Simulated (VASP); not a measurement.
# GaMo3 (Pm-3n) in VASP: single point with r2SCAN

Aim: the single point of GaMo3 with r2SCAN.

Program: VASP 6.6.1. These are calculated values, not measurements. Logs are shortened: lines on timing, memory, paths and dates and some standing lists are left out, and cuts for length are marked.

## Step 1: The cell of the first run

Symmetry: Pm-3n, No. 223, cubic system. The conventional cell has a = 4.985 Å, b = 4.985 Å, c = 4.985 Å, α = 90.00°, β = 90.00°, γ = 90.00°. Ga (site symmetry m-3) has 12 Mo at 2.79 Å within 3.7 Å. Within 3.3 Å of Mo (site symmetry -4m2) lie 10 Mo at 2.49 to 3.05 Å and 4 Ga at 2.79 Å.

## Step 2: Single point, r2SCAN

File POSCAR:

```
GaMo3
1.0
    4.9852399300      0.0000000000      0.0000000000
    0.0000000000      4.9852399300      0.0000000000
    0.0000000000      0.0000000000      4.9852399300
Ga Mo
2 6
Direct
    0.0000000000      0.0000000000      0.0000000000
    0.5000000000      0.5000000000      0.5000000000
    0.2500000000      0.0000000000      0.5000000000
    0.5000000000      0.7500000000      0.0000000000
    0.7500000000      0.0000000000      0.5000000000
    0.5000000000      0.2500000000      0.0000000000
    0.0000000000      0.5000000000      0.7500000000
    0.0000000000      0.5000000000      0.2500000000
```

File INCAR.step1:

```
SYSTEM = GaMo3
PREC     = Accurate       ! precision mode
ENCUT    = 520            ! plane-wave cutoff, eV
ISMEAR   = 1              ! smearing method
SIGMA    = 0.1925         ! smearing width, eV
LREAL    = .FALSE.        ! projectors in reciprocal space
LASPH    = .TRUE.         ! aspherical terms in the spheres
NELM     = 80             ! most SCF steps
NBANDS   = 65             ! bands
GGA      = PE             ! functional
ALGO     = Normal         ! electronic algorithm
EDIFF    = 1E-4           ! SCF threshold, eV
LWAVE    = .TRUE.         ! write WAVECAR
LCHARG   = .FALSE.        ! write CHGCAR
```

File INCAR.step2:

```
SYSTEM = GaMo3
PREC     = Accurate       ! precision mode
ENCUT    = 520            ! plane-wave cutoff, eV
EDIFF    = 1E-6           ! SCF threshold, eV
ISMEAR   = 1              ! smearing method
SIGMA    = 0.1925         ! smearing width, eV
LREAL    = .FALSE.        ! projectors in reciprocal space
LASPH    = .TRUE.         ! aspherical terms in the spheres
NELM     = 80             ! most SCF steps
ALGO     = Normal         ! electronic algorithm
ISIF     = 2              ! what is computed and relaxed
LWAVE    = .FALSE.        ! write WAVECAR
LCHARG   = .FALSE.        ! write CHGCAR
METAGGA  = R2SCAN         ! meta-GGA
LMIXTAU  = .TRUE.       
NBANDS   = 65             ! bands
ISTART   = 1
```

File KPOINTS:

```
regular mesh
0
G
  5 5 5
  0 0 0
```

Potentials or basis: VASP PAW PBE potentials, release 64 (Ga_d, Mo_sv).

Run with:

```console
> cat potpaw_PBE.64/Ga_d/POTCAR potpaw_PBE.64/Mo_sv/POTCAR > POTCAR
> cp INCAR.step1 INCAR
> mpirun -np 1 vasp_std > vasp.out
> cp INCAR.step2 INCAR
> mpirun -np 1 vasp_std > vasp.out
```

OUTCAR:

```text
SYSTEM = GaMo3
   PREC = Accurate
   ENCUT = 520
   EDIFF = 1E-6
   ISMEAR = 1
   LREAL = .FALSE.
   LASPH = .TRUE.
   NELM = 80
   ISIF = 2
   METAGGA = R2SCAN
   ISTART = 1

 ion  position               nearest neighbor table
   1  0.000  0.000  0.000-   3 2.79   4 2.79   5 2.79   6 2.79   7 2.79   8 2.79   3 2.79   5 2.79
                             7 2.79   8 2.79   4 2.79   6 2.79
   2  0.500  0.500  0.500-   3 2.79   4 2.79   5 2.79   6 2.79   7 2.79   8 2.79   4 2.79   6 2.79
                             3 2.79   5 2.79   7 2.79   8 2.79
   3  0.250  0.000  0.500-   5 2.49   5 2.49   1 2.79   1 2.79   2 2.79   2 2.79   8 3.05   4 3.05
                             4 3.05   6 3.05   6 3.05   7 3.05   8 3.05   7 3.05
   4  0.500  0.750  0.000-   6 2.49   6 2.49   1 2.79   2 2.79   2 2.79   1 2.79   8 3.05   5 3.05
                             3 3.05   5 3.05   3 3.05   7 3.05   7 3.05   8 3.05
   5  0.750  0.000  0.500-   3 2.49   3 2.49   1 2.79   1 2.79   2 2.79   2 2.79   8 3.05   4 3.05
                             4 3.05   6 3.05   6 3.05   7 3.05   8 3.05   7 3.05
   6  0.500  0.250  0.000-   4 2.49   4 2.49   1 2.79   2 2.79   2 2.79   1 2.79   8 3.05   3 3.05
                             3 3.05   5 3.05   5 3.05   7 3.05   7 3.05   8 3.05
   7  0.000  0.500  0.750-   8 2.49   8 2.49   1 2.79   2 2.79   1 2.79   2 2.79   3 3.05   4 3.05
                             5 3.05   3 3.05   5 3.05   6 3.05   4 3.05   6 3.05
   8  0.000  0.500  0.250-   7 2.49   7 2.49   1 2.79   2 2.79   1 2.79   2 2.79   3 3.05   4 3.05
                             5 3.05   3 3.05   5 3.05   6 3.05   4 3.05   6 3.05

  LATTYP: Found a simple cubic cell.
 ALAT       =     4.9852399300

  Lattice vectors:

 A1 = (   4.9852399300,   0.0000000000,   0.0000000000)
 A2 = (   0.0000000000,   4.9852399300,   0.0000000000)
 A3 = (   0.0000000000,   0.0000000000,   4.9852399300)

Analysis of symmetry for initial positions (statically):
=====================================================================
 Subroutine PRICEL returns:
 Original cell was already a primitive cell.

 Routine SETGRP: Setting up the symmetry group for a
 simple cubic supercell.

 Subroutine GETGRP returns: Found 48 space group operations
 (whereof 24 operations were pure point group operations)
 out of a pool of 48 trial point group operations.

The static configuration has the point symmetry T_h .
 The point group associated with its full space group is O_h .

Analysis of symmetry for dynamics (positions and initial velocities):
=====================================================================
 Subroutine PRICEL returns:
 Original cell was already a primitive cell.

 Routine SETGRP: Setting up the symmetry group for a
 simple cubic supercell.

 Subroutine GETGRP returns: Found 48 space group operations
 (whereof 24 operations were pure point group operations)
 out of a pool of 48 trial point group operations.

The dynamic configuration has the point symmetry T_h .
 The point group associated with its full space group is O_h .

 Subroutine INISYM returns: Found 48 space group operations
 (whereof 24 operations are pure point group operations),
 and found     1 'primitive' translations

----------------------------------------------------------------------------------------

                                     Primitive cell

  volume of cell :     123.8963

  direct lattice vectors                    reciprocal lattice vectors
     4.985239930  0.000000000  0.000000000     0.200592151  0.000000000  0.000000000
     0.000000000  4.985239930  0.000000000     0.000000000  0.200592151  0.000000000
     0.000000000  0.000000000  4.985239930     0.000000000  0.000000000  0.200592151

  length of vectors
     4.985239930  4.985239930  4.985239930     0.200592151  0.200592151  0.200592151

  position of ions in fractional coordinates (direct lattice)
     0.000000000  0.000000000  0.000000000
     0.500000000  0.500000000  0.500000000
     0.250000000  0.000000000  0.500000000
     0.500000000  0.750000000  0.000000000
     0.750000000  0.000000000  0.500000000
     0.500000000  0.250000000  0.000000000
     0.000000000  0.500000000  0.750000000
     0.000000000  0.500000000  0.250000000

  ion indices of the primitive-cell ions
   primitive index   ion index
                 1           1
                 2           2
                 3           3
                 4           4
                 5           5
                 6           6
                 7           7
                 8           8

----------------------------------------------------------------------------------------

 KPOINTS: regular mesh

Automatic generation of k-mesh.
 Grid dimensions read from file:
 generate k-points for:    5    5    5

 Generating k-lattice:

  Cartesian coordinates                     Fractional coordinates (reciprocal lattice)
     0.040118430  0.000000000  0.000000000     0.200000000  0.000000000  0.000000000
     0.000000000  0.040118430  0.000000000     0.000000000  0.200000000  0.000000000
     0.000000000  0.000000000  0.040118430     0.000000000  0.000000000  0.200000000

  Length of vectors
     0.040118430  0.040118430  0.040118430

  Shift w.r.t. Gamma in fractional coordinates (k-lattice)
     0.000000000  0.000000000  0.000000000

 Subroutine IBZKPT returns following result:
 ===========================================

 Found     10 irreducible k-points:

 Following reciprocal coordinates:
            Coordinates               Weight
  0.000000  0.000000  0.000000      1.000000
  0.200000  0.000000  0.000000      6.000000
  0.400000  0.000000  0.000000      6.000000
  0.200000  0.200000  0.000000     12.000000
  0.400000  0.200000  0.000000     24.000000
  0.400000  0.400000  0.000000     12.000000
  0.200000  0.200000  0.200000      8.000000
  0.400000  0.200000  0.200000     24.000000
  0.400000  0.400000  0.200000     24.000000
  0.400000  0.400000  0.400000      8.000000
   k-points           NKPTS =     10   k-points in BZ     NKDIM =     10   number of bands    NBANDS=     65
   number of dos      NEDOS =    301   number of ions     NIONS =      8
   total plane-waves  NPLWV =  64000
   dimension x,y,z NGX =    40 NGY =   40 NGZ =   40
   dimension x,y,z NGXF=    80 NGYF=   80 NGZF=   80
   ions per type =               2   6
   NGX,Y,Z   is equivalent  to a cutoff of  13.34, 13.34, 13.34 a.u.
   NGXF,Y,Z  is equivalent  to a cutoff of  26.68, 26.68, 26.68 a.u.
 SYSTEM =  GaMo3
   PREC   = accura    normal or accurate (medium, high low for compatibility)
   ISTART =      1    job   : 0-new  1-cont  2-samecut
   ICHARG =      0    charge: 1-file 2-atom 10-const
   ISPIN  =      1    spin polarized calculation?
   LNONCOLLINEAR =      F non collinear calculations
   LSORBIT =      F    spin-orbit coupling
   LASPH  =      T    aspherical Exc in radial PAW
   ENCUT  =  520.0 eV  38.22 Ry    6.18 a.u.   9.27  9.27  9.27*2*pi/ulx,y,z
   NELM   =     80;   NELMIN=  2; NELMDL=  0     # of ELM steps
   EDIFF  = 0.1E-05   stopping-criterion for ELM
   LREAL  =      F    real-space projection
   EDIFFG = 0.1E-04   stopping-criterion for IOM
   NSW    =      0    number of steps for IOM
   IBRION =     -1    ionic relax: 0-MD 1-quasi-New 2-CG
   NFREE  =      0    steps in history (QN), initial steepest desc. (CG)
   ISIF   =      2    stress and relaxation
   ISYM   =      2    0-nonsym 1-usesym 2-fastsym
   POTIM  = 0.5000    time-step for ionic-motion
   TEBEG  =    0.0;   TEEND  =   0.0 temperature during run
   PSTRESS=    0.0 pullay stress
   NELECT =     110.0000    total number of electrons
   NUPDOWN=      -1.0000    fix difference up-down
   EMIN   =  10.00;   EMAX   =-10.00  energy-range for DOS
   EFERMI =   0.00;   METHOD = LEGACY
   ISMEAR =     1;   SIGMA  =   0.19  broadening in eV -4-tet -1-fermi 0-gaus
   EFERMI_NEDOS =   21; number of points for ismear=-14 and -15
   IALGO  =     38    algorithm
   IMIX   =      4    mixing-type and parameters
     AMIX     =   0.40;   BMIX     =  1.00
     AMIX_MAG =   1.60;   BMIX_MAG =  1.00
  volume/ion in A,a.u.               =      15.49       104.51
  Fermi-wavevector in a.u.,A,eV,Ry     =   1.573450  2.973390 33.684562  2.475745
  Thomas-Fermi vector in A             =   2.674733
   LORBIT       =      0    0 simple, 1 ext, 2 COOP (PROOUT), +10 PAW based schemes
   METAGGA = R2SCAN    functional components
   LHFCALC =     F    Hartree Fock is set to
   AEXX    =    0.0000 exact exchange contribution
   IVDW    =     0    specifies the selected vdW correction
   LEPSILON=     F    determine dielectric tensor
   LRPA    =     F    only Hartree local field effects (RPA)
 non-spin polarized calculation
 Methfessel and Paxton  Order N= 1 SIGMA  =   0.19
  energy-cutoff  :      520.00
  volume of cell :      123.90
 maximum number of plane-waves:      3353
 NGX is ok and might be reduce to    40
   NGX = 19   NGY = 19   NGZ = 19

 number of electron     110.0000010 magnetization

 Free energy of the ion-electron system (eV)
  ---------------------------------------------------
  ext. energy  EPLUGINS =         0.00000000
  ---------------------------------------------------
  free energy    TOTEN  =      -180.83339789 eV

  energy without entropy =     -180.82925876  energy(sigma->0) =     -180.83201818

 E-fermi :  11.1436     XC(G=0): -14.3679

 val. band max:       11.0524833992   @ k =   0.4000   0.4000   0.0000
 cond. band min:      11.1491841561   @ k =   0.4000   0.4000   0.4000
 fundamental gap:      0.0967007570
 Fermi energy:        11.1435518481

 k-point     1 :       0.0000    0.0000    0.0000
  band No.  band energies     occupation
      1     -51.9374      2.00000
      2     -51.8373      2.00000
      3     -51.8373      2.00000
      4     -51.5411      2.00000
      5     -51.5411      2.00000
      6     -51.5411      2.00000
[... 57 lines left out ...]
     64      14.1202     -0.00000
     65      14.1377     -0.00000

 k-point     2 :       0.2000    0.0000    0.0000
  band No.  band energies     occupation
      1     -51.9223      2.00000
      2     -51.8445      2.00000
      3     -51.8155      2.00000
      4     -51.5728      2.00000
      5     -51.5411      2.00000
      6     -51.5411      2.00000
[... 57 lines left out ...]
     64      14.2334     -0.00000
     65      14.3437     -0.00000

 k-point     3 :       0.4000    0.0000    0.0000
  band No.  band energies     occupation
      1     -51.8922      2.00000
      2     -51.8642      2.00000
      3     -51.7482      2.00000
      4     -51.6537      2.00000
      5     -51.5411      2.00000
      6     -51.5411      2.00000
[... 465 lines left out ...]
     64      13.3140     -0.00000
     65      13.7717     -0.00000

 k-point    10 :       0.4000    0.4000    0.4000
  band No.  band energies     occupation
      1     -51.7731      2.00000
      2     -51.7534      2.00000
      3     -51.7534      2.00000
      4     -51.6604      2.00000
      5     -51.6604      2.00000
      6     -51.6503      2.00000
[... 57 lines left out ...]
     64      13.1614     -0.00000
     65      13.1615     -0.00000

------------------------ aborting loop because EDIFF is reached ----------------------------------------

  FORCE on cell =-STRESS in cart. coord.  units (eV):
  Direction    XX          YY          ZZ          XY          YZ          ZX
  --------------------------------------------------------------------------------------
  -------------------------------------------------------------------------------------
  Total       -4.5645415     -4.5645415     -4.5645415     -0.0000000     -0.0000000     -0.0000000
  in kB      -59.0268415    -59.0268415    -59.0268415     -0.0000000     -0.0000000     -0.0000000
  external PRESSURE =     -59.0268415 kB  Pullay stress =       0.0000000 kB

 VOLUME and BASIS-vectors are now :
 -----------------------------------------------------------------------------
  energy-cutoff  :      520.00
  volume of cell :      123.90
      direct lattice vectors                 reciprocal lattice vectors
     4.985239930  0.000000000  0.000000000     0.200592151  0.000000000  0.000000000
     0.000000000  4.985239930  0.000000000     0.000000000  0.200592151  0.000000000
     0.000000000  0.000000000  4.985239930     0.000000000  0.000000000  0.200592151

 POSITION                                       TOTAL-FORCE (eV/Angst)
 -----------------------------------------------------------------------------------
      0.00000      0.00000      0.00000        -0.000000     -0.000000     -0.000000
      2.49262      2.49262      2.49262        -0.000000     -0.000000     -0.000000
      1.24631      0.00000      2.49262         0.000000      0.000000      0.000000
      2.49262      3.73893      0.00000        -0.000000     -0.000000     -0.000000
      3.73893      0.00000      2.49262        -0.000000      0.000000      0.000000
      2.49262      1.24631      0.00000         0.000000      0.000000     -0.000000
      0.00000      2.49262      3.73893        -0.000000      0.000000     -0.000000
      0.00000      2.49262      1.24631         0.000000     -0.000000      0.000000
 -----------------------------------------------------------------------------------
    total drift:                               -0.000000     -0.000000      0.000000

  FREE ENERGIE OF THE ION-ELECTRON SYSTEM (eV)
  ---------------------------------------------------
  free  energy   TOTEN  =      -180.8333978925 eV

  energy  without entropy=     -180.8292587638  energy(sigma->0) =     -180.83201818
```

It took 4.6 min on 1 thread of Oxide Virtual Turin-like, shared host; peak memory 0.25 GiB.

Results:

```
Free energy            : -180.8334 eV
Pressure               : -5.9 GPa
Band gap on the k mesh : zero (bands 55 and 56 overlap by 2.36 eV)
```

Levels at points of the mesh, in eV from the Fermi level:
| k point | band 50 | band 51 | band 52 | band 53 | band 54 | band 55 | band 56 | band 57 | band 58 | band 59 |
| --- | --- | --- | --- | --- | --- | --- | --- | --- | --- | --- |
| (0.00, 0.00, 0.00) | -1.67 | -1.67 | -1.67 | -1.26 | -1.26 | 1.47 | 1.47 | 1.47 | 2.49 | 2.49 |

Caveat: the cell stands under tension; the PAW data sets were made with another functional, which shifts forces and pressure a little.

The gap in the log of VASP goes by the Fermi energy; the results here count the filled bands.